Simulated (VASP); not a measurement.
# HfW2 (Fd-3m) in VASP: a series of runs

Runs on HfW2. Level: PBEsol. Tasks: single point.

Everything below comes from runs of VASP 6.6.1. Logs are shortened: lines on timing, memory, paths and dates and some standing lists are left out, and cuts for length are marked.

### Step 1. The cell of the first run

It takes space group Fd-3m (No. 227, cubic). The conventional cell has a = 7.591 Å, b = 7.591 Å, c = 7.591 Å, α = 90.00°, β = 90.00°, γ = 90.00°. Hf (site symmetry -43m) has 12 W at 3.15 Å and 4 Hf at 3.29 Å within 4.1 Å. W (site symmetry -3m) has 6 W at 2.68 Å and 6 Hf at 3.15 Å within 3.5 Å.

### Step 2. Single point, PBEsol

INCAR

```
SYSTEM = HfW2
PREC = Accurate
ENCUT = 500
EDIFF = 1E-6
ISMEAR = 0
SIGMA = 0.25
LREAL = .False.
LASPH = .True.
NELM = 120
ALGO = Normal
ISIF = 2
LWAVE = .False.
LCHARG = .False.
GGA = PS
NBANDS = 47
GGA_COMPAT = .False.
```

KPOINTS

```
regular mesh
0
Gamma
  6 6 6
  0 0 0
```

POSCAR

```
HfW2
1.0
    0.0000000000      3.7955000000      3.7955000000
    3.7955000000      0.0000000000      3.7955000000
    3.7955000000      3.7955000000      0.0000000000
Hf W
2 4
Direct
    0.5000000000      0.5000000000      0.5000000000
    0.7500000000      0.7500000000      0.7500000000
    0.1250000000      0.1250000000      0.1250000000
    0.6250000000      0.1250000000      0.1250000000
    0.1250000000      0.6250000000      0.1250000000
    0.1250000000      0.1250000000      0.6250000000
```

Potentials or basis: VASP PAW PBE potentials, release 64 (Hf_pv, W_sv).

Launch:

```sh
cat potpaw_PBE.64/Hf_pv/POTCAR potpaw_PBE.64/W_sv/POTCAR > POTCAR
mpirun -np 1 vasp_std > vasp.out
```

OUTCAR:

```text
SYSTEM = HfW2
   PREC = Accurate
   ENCUT = 500
   EDIFF = 1E-6
   ISMEAR = 0
   LREAL = .False.
   LASPH = .True.
   NELM = 120
   ISIF = 2
   GGA = PS

 ion  position               nearest neighbor table
   1  0.500  0.500  0.500-   3 3.15   5 3.15   6 3.15   3 3.15   4 3.15   6 3.15   3 3.15   4 3.15
                             5 3.15   4 3.15   5 3.15   6 3.15   2 3.29   2 3.29   2 3.29   2 3.29
   2  0.750  0.750  0.750-   4 3.15   5 3.15   6 3.15   3 3.15   4 3.15   5 3.15   3 3.15   4 3.15
                             6 3.15   3 3.15   5 3.15   6 3.15   1 3.29   1 3.29   1 3.29   1 3.29
   3  0.125  0.125  0.125-   4 2.68   5 2.68   6 2.68   6 2.68   5 2.68   4 2.68   1 3.15   2 3.15
                             1 3.15   2 3.15   1 3.15   2 3.15
   4  0.625  0.125  0.125-   3 2.68   6 2.68   5 2.68   3 2.68   5 2.68   6 2.68   2 3.15   1 3.15
                             1 3.15   2 3.15   2 3.15   1 3.15
   5  0.125  0.625  0.125-   3 2.68   6 2.68   3 2.68   4 2.68   6 2.68   4 2.68   2 3.15   1 3.15
                             2 3.15   2 3.15   1 3.15   1 3.15
   6  0.125  0.125  0.625-   3 2.68   3 2.68   4 2.68   5 2.68   5 2.68   4 2.68   1 3.15   2 3.15
                             1 3.15   2 3.15   1 3.15   2 3.15

  LATTYP: Found a face centered cubic cell.
 ALAT       =     7.5910000000

  Lattice vectors:

 A1 = (   0.0000000000,   3.7955000000,   3.7955000000)
 A2 = (   3.7955000000,   0.0000000000,   3.7955000000)
 A3 = (   3.7955000000,   3.7955000000,   0.0000000000)

Analysis of symmetry for initial positions (statically):
=====================================================================
 Subroutine PRICEL returns:
 Original cell was already a primitive cell.

 Routine SETGRP: Setting up the symmetry group for a
 face centered cubic supercell.

 Subroutine GETGRP returns: Found 48 space group operations
 (whereof 24 operations were pure point group operations)
 out of a pool of 48 trial point group operations.

The static configuration has the point symmetry T_d .
 The point group associated with its full space group is O_h .

Analysis of symmetry for dynamics (positions and initial velocities):
=====================================================================
 Subroutine PRICEL returns:
 Original cell was already a primitive cell.

 Routine SETGRP: Setting up the symmetry group for a
 face centered cubic supercell.

 Subroutine GETGRP returns: Found 48 space group operations
 (whereof 24 operations were pure point group operations)
 out of a pool of 48 trial point group operations.

The dynamic configuration has the point symmetry T_d .
 The point group associated with its full space group is O_h .

 Subroutine INISYM returns: Found 48 space group operations
 (whereof 24 operations are pure point group operations),
 and found     1 'primitive' translations

----------------------------------------------------------------------------------------

                                     Primitive cell

  volume of cell :     109.3546

  direct lattice vectors                    reciprocal lattice vectors
     0.000000000  3.795500000  3.795500000    -0.131734949  0.131734949  0.131734949
     3.795500000  0.000000000  3.795500000     0.131734949 -0.131734949  0.131734949
     3.795500000  3.795500000  0.000000000     0.131734949  0.131734949 -0.131734949

  length of vectors
     5.367647576  5.367647576  5.367647576     0.228171625  0.228171625  0.228171625

  position of ions in fractional coordinates (direct lattice)
     0.500000000  0.500000000  0.500000000
     0.750000000  0.750000000  0.750000000
     0.125000000  0.125000000  0.125000000
     0.625000000  0.125000000  0.125000000
     0.125000000  0.625000000  0.125000000
     0.125000000  0.125000000  0.625000000

  ion indices of the primitive-cell ions
   primitive index   ion index
                 1           1
                 2           2
                 3           3
                 4           4
                 5           5
                 6           6

----------------------------------------------------------------------------------------

 KPOINTS: regular mesh

Automatic generation of k-mesh.
 Grid dimensions read from file:
 generate k-points for:    6    6    6

 Generating k-lattice:

  Cartesian coordinates                     Fractional coordinates (reciprocal lattice)
    -0.021955825  0.021955825  0.021955825     0.166666667  0.000000000  0.000000000
     0.021955825 -0.021955825  0.021955825     0.000000000  0.166666667  0.000000000
     0.021955825  0.021955825 -0.021955825     0.000000000  0.000000000  0.166666667

  Length of vectors
     0.038028604  0.038028604  0.038028604

  Shift w.r.t. Gamma in fractional coordinates (k-lattice)
     0.000000000  0.000000000  0.000000000

 Subroutine IBZKPT returns following result:
 ===========================================

 Found     16 irreducible k-points:

 Following reciprocal coordinates:
            Coordinates               Weight
  0.000000  0.000000  0.000000      1.000000
  0.166667  0.000000  0.000000      8.000000
  0.333333  0.000000  0.000000      8.000000
  0.500000  0.000000  0.000000      4.000000
  0.166667  0.166667  0.000000      6.000000
  0.333333  0.166667  0.000000     24.000000
[... 8 lines left out ...]
 -0.333333  0.333333  0.166667     24.000000
 -0.333333  0.500000  0.166667     12.000000
   k-points           NKPTS =     16   k-points in BZ     NKDIM =     16   number of bands    NBANDS=     47
   number of dos      NEDOS =    301   number of ions     NIONS =      6
   total plane-waves  NPLWV =  64000
   dimension x,y,z NGX =    40 NGY =   40 NGZ =   40
   dimension x,y,z NGXF=    80 NGYF=   80 NGZF=   80
   ions per type =               2   4
   NGX,Y,Z   is equivalent  to a cutoff of  12.39, 12.39, 12.39 a.u.
   NGXF,Y,Z  is equivalent  to a cutoff of  24.78, 24.78, 24.78 a.u.
 SYSTEM =  HfW2
   PREC   = accura    normal or accurate (medium, high low for compatibility)
   ISTART =      0    job   : 0-new  1-cont  2-samecut
   ICHARG =      2    charge: 1-file 2-atom 10-const
   ISPIN  =      1    spin polarized calculation?
   LNONCOLLINEAR =      F non collinear calculations
   LSORBIT =      F    spin-orbit coupling
   LASPH  =      T    aspherical Exc in radial PAW
   ENCUT  =  500.0 eV  36.75 Ry    6.06 a.u.   9.79  9.79  9.79*2*pi/ulx,y,z
   NELM   =    120;   NELMIN=  2; NELMDL= -5     # of ELM steps
   EDIFF  = 0.1E-05   stopping-criterion for ELM
   LREAL  =      F    real-space projection
   EDIFFG = 0.1E-04   stopping-criterion for IOM
   NSW    =      0    number of steps for IOM
   IBRION =     -1    ionic relax: 0-MD 1-quasi-New 2-CG
   NFREE  =      0    steps in history (QN), initial steepest desc. (CG)
   ISIF   =      2    stress and relaxation
   ISYM   =      2    0-nonsym 1-usesym 2-fastsym
   POTIM  = 0.5000    time-step for ionic-motion
   TEBEG  =    0.0;   TEEND  =   0.0 temperature during run
   PSTRESS=    0.0 pullay stress
   NELECT =      76.0000    total number of electrons
   NUPDOWN=      -1.0000    fix difference up-down
   EMIN   =  10.00;   EMAX   =-10.00  energy-range for DOS
   EFERMI =   0.00;   METHOD = LEGACY
   ISMEAR =     0;   SIGMA  =   0.25  broadening in eV -4-tet -1-fermi 0-gaus
   EFERMI_NEDOS =   21; number of points for ismear=-14 and -15
   IALGO  =     38    algorithm
   IMIX   =      4    mixing-type and parameters
     AMIX     =   0.40;   BMIX     =  1.00
     AMIX_MAG =   1.60;   BMIX_MAG =  1.00
  volume/ion in A,a.u.               =      18.23       122.99
  Fermi-wavevector in a.u.,A,eV,Ry     =   1.450108  2.740307 28.610513  2.102813
  Thomas-Fermi vector in A             =   2.567758
   LORBIT       =      0    0 simple, 1 ext, 2 COOP (PROOUT), +10 PAW based schemes
   GGA     = PS    functional components
   LHFCALC =     F    Hartree Fock is set to
   AEXX    =    0.0000 exact exchange contribution
   IVDW    =     0    specifies the selected vdW correction
   LEPSILON=     F    determine dielectric tensor
   LRPA    =     F    only Hartree local field effects (RPA)
 non-spin polarized calculation
 Gauss-broadening in eV      SIGMA  =   0.25
  energy-cutoff  :      500.00
  volume of cell :      109.35
 maximum number of plane-waves:      2798
   NGX = 19   NGY = 19   NGZ = 19

 number of electron      75.9999997 magnetization

 Free energy of the ion-electron system (eV)
  ---------------------------------------------------
  ext. energy  EPLUGINS =         0.00000000
  ---------------------------------------------------
  free energy    TOTEN  =       -77.19336838 eV

  energy without entropy =      -77.10183953  energy(sigma->0) =      -77.14760395

 E-fermi :   7.9176     XC(G=0): -12.7292

 val. band max:        7.8888177492   @ k =   0.5000   0.3333   0.0000
 cond. band min:       7.9321631437   @ k =   0.3333   0.0000   0.0000
 fundamental gap:      0.0433453945
 Fermi energy:         7.9176406610

 k-point     1 :       0.0000    0.0000    0.0000
  band No.  band energies     occupation
      1     -65.6272      2.00000
      2     -65.4733      2.00000
      3     -65.4733      2.00000
      4     -65.4733      2.00000
      5     -30.9270      2.00000
      6     -30.1877      2.00000
[... 39 lines left out ...]
     46      10.3835      0.00000
     47      11.9158      0.00000

 k-point     2 :       0.1667    0.0000    0.0000
  band No.  band energies     occupation
      1     -65.6197      2.00000
      2     -65.4810      2.00000
      3     -65.4733      2.00000
      4     -65.4733      2.00000
      5     -30.8612      2.00000
      6     -30.1672      2.00000
[... 39 lines left out ...]
     46      10.4542      0.00000
     47      11.8870      0.00000

 k-point     3 :       0.3333    0.0000    0.0000
  band No.  band energies     occupation
      1     -65.6014      2.00000
      2     -65.4996      2.00000
      3     -65.4734      2.00000
      4     -65.4734      2.00000
      5     -30.7165      2.00000
      6     -30.1048      2.00000
[... 639 lines left out ...]
     46      11.1701      0.00000
     47      11.3404      0.00000

 k-point    16 :      -0.3333    0.5000    0.1667
  band No.  band energies     occupation
      1     -65.5507      2.00000
      2     -65.5507      2.00000
      3     -65.4734      2.00000
      4     -65.4734      2.00000
      5     -30.3105      2.00000
      6     -30.3105      2.00000
[... 39 lines left out ...]
     46      11.1266      0.00000
     47      11.4762      0.00000

------------------------ aborting loop because EDIFF is reached ----------------------------------------

  FORCE on cell =-STRESS in cart. coord.  units (eV):
  Direction    XX          YY          ZZ          XY          YZ          ZX
  --------------------------------------------------------------------------------------
  -------------------------------------------------------------------------------------
  Total       -3.0443666     -3.0443666     -3.0443666      0.0000000      0.0000000     -0.0000000
  in kB      -44.6036653    -44.6036653    -44.6036653      0.0000000      0.0000000     -0.0000000
  external PRESSURE =     -44.6036653 kB  Pullay stress =       0.0000000 kB

 VOLUME and BASIS-vectors are now :
 -----------------------------------------------------------------------------
  energy-cutoff  :      500.00
  volume of cell :      109.35
      direct lattice vectors                 reciprocal lattice vectors
     0.000000000  3.795500000  3.795500000    -0.131734949  0.131734949  0.131734949
     3.795500000  0.000000000  3.795500000     0.131734949 -0.131734949  0.131734949
     3.795500000  3.795500000  0.000000000     0.131734949  0.131734949 -0.131734949

 POSITION                                       TOTAL-FORCE (eV/Angst)
 -----------------------------------------------------------------------------------
      3.79550      3.79550      3.79550        -0.000000     -0.000000     -0.000000
      5.69325      5.69325      5.69325         0.000000      0.000000     -0.000000
      0.94888      0.94888      0.94888        -0.000000     -0.000000      0.000000
      0.94888      2.84662      2.84662        -0.000000     -0.000000      0.000000
      2.84662      0.94888      2.84662        -0.000000     -0.000000      0.000000
      2.84662      2.84662      0.94888        -0.000000     -0.000000      0.000000
 -----------------------------------------------------------------------------------
    total drift:                                0.000000     -0.000000      0.000000

  FREE ENERGIE OF THE ION-ELECTRON SYSTEM (eV)
  ---------------------------------------------------
  free  energy   TOTEN  =       -77.1933683759 eV

  energy  without entropy=      -77.1018395281  energy(sigma->0) =      -77.14760395
```

It took 52 s on 1 thread of AMD EPYC 9R45 (Zen 5), shared host; peak memory 0.23 GiB.

What came out:

* Free energy: -77.1934 eV
* Pressure: -4.5 GPa
* Band gap on the k mesh: zero (bands 38 and 39 overlap by 1.61 eV)

Levels at points of the mesh, in eV from the Fermi level:
```
           k point  band 34  band 35  band 36  band 37  band 38  band 39  band 40  band 41  band 42  band 43
(0.00, 0.00, 0.00)    -0.52     0.12     0.12     0.12     1.24     1.24     1.24     1.87     1.87     2.39
(0.50, 0.00, 0.00)    -1.27    -1.27    -1.22    -1.07    -1.07     1.58     1.58     1.85     1.85     1.86
(0.50, 0.50, 0.00)    -1.43    -1.36    -1.36    -1.22    -1.22    -0.37    -0.37     1.72     1.72     2.33
```

Caveat: the cell stands under tension; so wide a smearing shifts energies and pressures; the PAW data sets were made with another functional, which shifts forces and pressure a little; spin-orbit coupling is left out, which moves the levels of the heavy elements.

(Continued in part 2 of 2.)

The gap in the log of VASP goes by the Fermi energy; the results here count the filled bands.